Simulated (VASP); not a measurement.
# ZrSnTe (P4/nmm) in VASP: notebook

One crystal, ZrSnTe, is run at these levels: PBE; tasks: single point.

Everything below comes from runs of VASP 6.6.1. Logs are shortened: lines on timing, memory, paths and dates and some standing lists are left out, and cuts for length are marked.

### Step 1. The structure

Symmetry: P4/nmm, No. 129, tetragonal system. Conventional cell: a = 4.104 Å, b = 4.104 Å, c = 8.800 Å, α = 90.00°, β = 90.00°, γ = 90.00°. Around Zr (site symmetry 4mm) lie 5 Te at 3.08 to 3.12 Å and 4 Sn at 3.10 Å. Around Sn (site symmetry -4m2) lie 4 Sn at 2.90 Å and 4 Zr at 3.10 Å. Te (site symmetry 4mm) is surrounded by 5 Zr at 3.08 to 3.12 Å.

The cell comes from a database or a generator and needn't be the stable form of this composition.

### Step 2. Single point, PBE

Contents of INCAR:

```
SYSTEM = ZrSnTe
PREC     = Accurate       ! precision mode
ENCUT    = 520            ! plane-wave cutoff, eV
EDIFF    = 1E-6           ! SCF threshold, eV
ISMEAR   = 0              ! smearing method
SIGMA    = 0.02           ! smearing width, eV
LREAL    = .False.        ! projectors in reciprocal space
LASPH    = .True.         ! aspherical terms in the spheres
NELM     = 100            ! most SCF steps
ALGO     = Fast           ! electronic algorithm
ISIF     = 2              ! what is computed and relaxed
LWAVE    = .False.        ! write WAVECAR
LCHARG   = .False.        ! write CHGCAR
GGA      = PE             ! functional
NBANDS   = 41             ! bands
```

Contents of KPOINTS:

```
regular mesh
0
Gamma
  10 10 4
  0 0 0
```

Contents of POSCAR:

```
ZrSnTe
1.0
    4.1038693790      0.0000000000      0.0000000000
    0.0000000000      4.1038693790      0.0000000000
    0.0000000000      0.0000000000      8.8001212631
Zr Sn Te
2 2 2
Direct
    0.5000000000      0.0000000000      0.2643105247
    0.0000000000      0.5000000000      0.7356894753
    0.0000000000      0.0000000000      0.0000000000
    0.5000000000      0.5000000000      0.0000000000
    0.5000000000      0.0000000000      0.6189641279
    0.0000000000      0.5000000000      0.3810358721
```

Potentials or basis: VASP PAW PBE potentials, release 64 (Zr_sv, Sn_d, Te).

Run with:

```console
> cat potpaw_PBE.64/Zr_sv/POTCAR potpaw_PBE.64/Sn_d/POTCAR potpaw_PBE.64/Te/POTCAR > POTCAR
> mpirun -np 1 vasp_std > vasp.out
```

OUTCAR:

```text
SYSTEM = ZrSnTe
   PREC = Accurate
   ENCUT = 520
   EDIFF = 1E-6
   ISMEAR = 0
   LREAL = .False.
   LASPH = .True.
   NELM = 100
   ISIF = 2
   GGA = PE

 ion  position               nearest neighbor table
   1  0.500  0.000  0.264-   6 3.08   6 3.08   6 3.08   6 3.08   4 3.10   3 3.10   3 3.10   4 3.10
                             5 3.12
   2  0.000  0.500  0.736-   5 3.08   5 3.08   5 3.08   5 3.08   4 3.10   4 3.10   3 3.10   3 3.10
                             6 3.12
   3  0.000  0.000  0.000-   4 2.90   4 2.90   4 2.90   4 2.90   2 3.10   1 3.10   1 3.10   2 3.10

   4  0.500  0.500  0.000-   3 2.90   3 2.90   3 2.90   3 2.90   2 3.10   2 3.10   1 3.10   1 3.10

   5  0.500  0.000  0.619-   2 3.08   2 3.08   2 3.08   2 3.08   1 3.12   6 3.58   6 3.58   6 3.58
                             6 3.58
   6  0.000  0.500  0.381-   1 3.08   1 3.08   1 3.08   1 3.08   2 3.12   5 3.58   5 3.58   5 3.58
                             5 3.58

  LATTYP: Found a simple tetragonal cell.
 ALAT       =     4.1038693790
 C/A-ratio  =     2.1443473099

  Lattice vectors:

 A1 = (   4.1038693790,   0.0000000000,   0.0000000000)
 A2 = (   0.0000000000,   4.1038693790,   0.0000000000)
 A3 = (   0.0000000000,   0.0000000000,   8.8001212631)

Analysis of symmetry for initial positions (statically):
=====================================================================
 Subroutine PRICEL returns:
 Original cell was already a primitive cell.

 Routine SETGRP: Setting up the symmetry group for a
 simple tetragonal supercell.

 Subroutine GETGRP returns: Found 16 space group operations
 (whereof  8 operations were pure point group operations)
 out of a pool of 16 trial point group operations.

The static configuration has the point symmetry D_2d.
 The point group associated with its full space group is D_4h.

Analysis of symmetry for dynamics (positions and initial velocities):
=====================================================================
 Subroutine PRICEL returns:
 Original cell was already a primitive cell.

 Routine SETGRP: Setting up the symmetry group for a
 simple tetragonal supercell.

 Subroutine GETGRP returns: Found 16 space group operations
 (whereof  8 operations were pure point group operations)
 out of a pool of 16 trial point group operations.

The dynamic configuration has the point symmetry D_2d.
 The point group associated with its full space group is D_4h.

 Subroutine INISYM returns: Found 16 space group operations
 (whereof  8 operations are pure point group operations),
 and found     1 'primitive' translations

----------------------------------------------------------------------------------------

                                     Primitive cell

  volume of cell :     148.2094

  direct lattice vectors                    reciprocal lattice vectors
     4.103869379  0.000000000  0.000000000     0.243672473  0.000000000  0.000000000
     0.000000000  4.103869379  0.000000000     0.000000000  0.243672473  0.000000000
     0.000000000  0.000000000  8.800121263     0.000000000  0.000000000  0.113634798

  length of vectors
     4.103869379  4.103869379  8.800121263     0.243672473  0.243672473  0.113634798

  position of ions in fractional coordinates (direct lattice)
     0.500000000  0.000000000  0.264310525
     0.000000000  0.500000000  0.735689475
     0.000000000  0.000000000  0.000000000
     0.500000000  0.500000000  0.000000000
     0.500000000  0.000000000  0.618964128
     0.000000000  0.500000000  0.381035872

  ion indices of the primitive-cell ions
   primitive index   ion index
                 1           1
                 2           2
                 3           3
                 4           4
                 5           5
                 6           6

----------------------------------------------------------------------------------------

 KPOINTS: regular mesh

Automatic generation of k-mesh.
 Grid dimensions read from file:
 generate k-points for:   10   10    4

 Generating k-lattice:

  Cartesian coordinates                     Fractional coordinates (reciprocal lattice)
     0.024367247  0.000000000  0.000000000     0.100000000  0.000000000  0.000000000
     0.000000000  0.024367247  0.000000000     0.000000000  0.100000000  0.000000000
     0.000000000  0.000000000  0.028408699     0.000000000  0.000000000  0.250000000

  Length of vectors
     0.024367247  0.024367247  0.028408699

  Shift w.r.t. Gamma in fractional coordinates (k-lattice)
     0.000000000  0.000000000  0.000000000

 Subroutine IBZKPT returns following result:
 ===========================================

 Found     63 irreducible k-points:

 Following reciprocal coordinates:
            Coordinates               Weight
  0.000000  0.000000  0.000000      1.000000
  0.100000  0.000000  0.000000      4.000000
  0.200000  0.000000  0.000000      4.000000
  0.300000  0.000000  0.000000      4.000000
  0.400000  0.000000  0.000000      4.000000
  0.500000  0.000000  0.000000      2.000000
[... 16 lines left out ...]
  0.100000  0.000000  0.250000      8.000000
  0.200000  0.000000  0.250000      8.000000
 [... further k-points ...]
   k-points           NKPTS =     63   k-points in BZ     NKDIM =     63   number of bands    NBANDS=     41
   number of dos      NEDOS =    301   number of ions     NIONS =      6
   total plane-waves  NPLWV =  71680
   dimension x,y,z NGX =    32 NGY =   32 NGZ =   70
   dimension x,y,z NGXF=    64 NGYF=   64 NGZF=  140
   ions per type =               2   2   2
   NGX,Y,Z   is equivalent  to a cutoff of  12.96, 12.96, 13.22 a.u.
   NGXF,Y,Z  is equivalent  to a cutoff of  25.93, 25.93, 26.45 a.u.
 SYSTEM =  ZrSnTe
   PREC   = accura    normal or accurate (medium, high low for compatibility)
   ISTART =      0    job   : 0-new  1-cont  2-samecut
   ICHARG =      2    charge: 1-file 2-atom 10-const
   ISPIN  =      1    spin polarized calculation?
   LNONCOLLINEAR =      F non collinear calculations
   LSORBIT =      F    spin-orbit coupling
   LASPH  =      T    aspherical Exc in radial PAW
   ENCUT  =  520.0 eV  38.22 Ry    6.18 a.u.   7.63  7.63 16.36*2*pi/ulx,y,z
   NELM   =    100;   NELMIN=  2; NELMDL= -5     # of ELM steps
   EDIFF  = 0.1E-05   stopping-criterion for ELM
[... 8 lines left out ...]
   TEBEG  =    0.0;   TEEND  =   0.0 temperature during run
   PSTRESS=    0.0 pullay stress
   NELECT =      64.0000    total number of electrons
   NUPDOWN=      -1.0000    fix difference up-down
   EMIN   =  10.00;   EMAX   =-10.00  energy-range for DOS
   EFERMI =   0.00;   METHOD = LEGACY
   ISMEAR =     0;   SIGMA  =   0.02  broadening in eV -4-tet -1-fermi 0-gaus
   EFERMI_NEDOS =   21; number of points for ismear=-14 and -15
   IALGO  =     68    algorithm
   IMIX   =      4    mixing-type and parameters
     AMIX     =   0.40;   BMIX     =  1.00
     AMIX_MAG =   1.60;   BMIX_MAG =  1.00
  volume/ion in A,a.u.               =      24.70       166.69
  Fermi-wavevector in a.u.,A,eV,Ry     =   1.237398  2.338344 20.832629  1.531155
  Thomas-Fermi vector in A             =   2.371967
   LORBIT       =      0    0 simple, 1 ext, 2 COOP (PROOUT), +10 PAW based schemes
   GGA     = PE    functional components
   LHFCALC =     F    Hartree Fock is set to
   AEXX    =    0.0000 exact exchange contribution
   IVDW    =     0    specifies the selected vdW correction
   LEPSILON=     F    determine dielectric tensor
   LRPA    =     F    only Hartree local field effects (RPA)
 non-spin polarized calculation
 RMM-DIIS sequential band-by-band and
 Gauss-broadening in eV      SIGMA  =   0.02
  energy-cutoff  :      520.00
  volume of cell :      148.21
 maximum number of plane-waves:      4008
 NGX is ok and might be reduce to    32
   NGX = 15   NGY = 15   NGZ = 33

 number of electron      64.0000009 magnetization

 Free energy of the ion-electron system (eV)
  ---------------------------------------------------
  ext. energy  EPLUGINS =         0.00000000
  ---------------------------------------------------
  free energy    TOTEN  =       -35.11304915 eV

  energy without entropy =      -35.11260906  energy(sigma->0) =      -35.11282911

 E-fermi :   9.4469     XC(G=0): -10.7030

 val. band max:        9.4422779944   @ k =   0.3000   0.1000   0.0000
 cond. band min:       9.4514449683   @ k =   0.4000   0.0000   0.2500
 fundamental gap:      0.0091669740
 Fermi energy:         9.4468886150

 k-point     1 :       0.0000    0.0000    0.0000
  band No.  band energies     occupation
      1     -40.4090      2.00000
      2     -40.4087      2.00000
      3     -18.4463      2.00000
      4     -18.4463      2.00000
      5     -18.4460      2.00000
      6     -18.4460      2.00000
[... 33 lines left out ...]
     40      12.5073      0.00000
     41      12.9048      0.00000

 k-point     2 :       0.1000    0.0000    0.0000
  band No.  band energies     occupation
      1     -40.4088      2.00000
      2     -40.4085      2.00000
      3     -18.4511      2.00000
      4     -18.4509      2.00000
      5     -18.4457      2.00000
      6     -18.4455      2.00000
[... 33 lines left out ...]
     40      12.3121      0.00000
     41      12.9359      0.00000

 k-point     3 :       0.2000    0.0000    0.0000
  band No.  band energies     occupation
      1     -40.4083      2.00000
      2     -40.4081      2.00000
      3     -18.4636      2.00000
      4     -18.4636      2.00000
      5     -18.4442      2.00000
      6     -18.4440      2.00000
[... 33 lines left out ...]
     40      12.2345      0.00000
     41      12.7127      0.00000

 k-point     4 :       0.3000    0.0000    0.0000
  band No.  band energies     occupation
      1     -40.4077      2.00000
      2     -40.4076      2.00000
      3     -18.4792      2.00000
      4     -18.4791      2.00000
      5     -18.4423      2.00000
      6     -18.4421      2.00000
[... 825 lines left out ...]
     40      12.2819      0.00000
     41      12.3848      0.00000

 k-point    23 :       0.1000    0.0000    0.2500
  band No.  band energies     occupation
      1     -40.4088      2.00000
      2     -40.4086      2.00000
      3     -18.4518      2.00000
      4     -18.4502      2.00000
      5     -18.4464      2.00000
      6     -18.4448      2.00000
[... 33 lines left out ...]
     40      12.2719      0.00000
     41      13.0567      0.00000

 k-point    24 :       0.2000    0.0000    0.2500
  band No.  band energies     occupation
      1     -40.4083      2.00000
      2     -40.4081      2.00000
      3     -18.4643      2.00000
      4     -18.4630      2.00000
      5     -18.4448      2.00000
      6     -18.4434      2.00000
[... 33 lines left out ...]
     40      12.2530      0.00000
     41      12.5629      0.00000

 [... further k-points ...]
[... 5 lines left out ...]
  --------------------------------------------------------------------------------------
  -------------------------------------------------------------------------------------
  Total       -0.0465754     -0.0465754     -0.0689119      0.0000000      0.0000000     -0.0000000
  in kB       -0.5034903     -0.5034903     -0.7449529      0.0000000      0.0000000     -0.0000000
  external PRESSURE =      -0.5839778 kB  Pullay stress =       0.0000000 kB

 VOLUME and BASIS-vectors are now :
 -----------------------------------------------------------------------------
  energy-cutoff  :      520.00
  volume of cell :      148.21
      direct lattice vectors                 reciprocal lattice vectors
     4.103869379  0.000000000  0.000000000     0.243672473  0.000000000  0.000000000
     0.000000000  4.103869379  0.000000000     0.000000000  0.243672473  0.000000000
     0.000000000  0.000000000  8.800121263     0.000000000  0.000000000  0.113634798

 POSITION                                       TOTAL-FORCE (eV/Angst)
 -----------------------------------------------------------------------------------
      2.05193      0.00000      2.32596        -0.000000      0.000000     -0.018250
      0.00000      2.05193      6.47416        -0.000000      0.000000      0.018250
      0.00000      0.00000      0.00000         0.000000      0.000000      0.000000
      2.05193      2.05193      0.00000        -0.000000      0.000000      0.000000
      2.05193      0.00000      5.44696        -0.000000      0.000000     -0.009670
      0.00000      2.05193      3.35316        -0.000000      0.000000      0.009670
 -----------------------------------------------------------------------------------
    total drift:                               -0.000000     -0.000000      0.000000

  FREE ENERGIE OF THE ION-ELECTRON SYSTEM (eV)
  ---------------------------------------------------
  free  energy   TOTEN  =       -35.1130491497 eV

  energy  without entropy=      -35.1126090619  energy(sigma->0) =      -35.11282911
```

Wall time 19 min (1 thread of AMD EPYC 7R13 (Zen 3), shared host); peak memory 0.47 GiB.

What came out:

```yaml
Free_energy: -35.1130 eV
Pressure: -0.1 GPa
Largest_force: 0.018 eV/Å
Band_gap_on_the_k_mesh: none (metal or under the smearing width)
```

Forces on the atoms (eV/Å):
```
Zr   0.000  0.000 -0.018
Zr   0.000  0.000  0.018
Sn   0.000  0.000  0.000
Sn   0.000  0.000  0.000
Te   0.000  0.000 -0.010
Te   0.000  0.000  0.010
```

The run has no spin-orbit coupling, so splittings on Te are missing.

(Continued in part 2 of 2.)
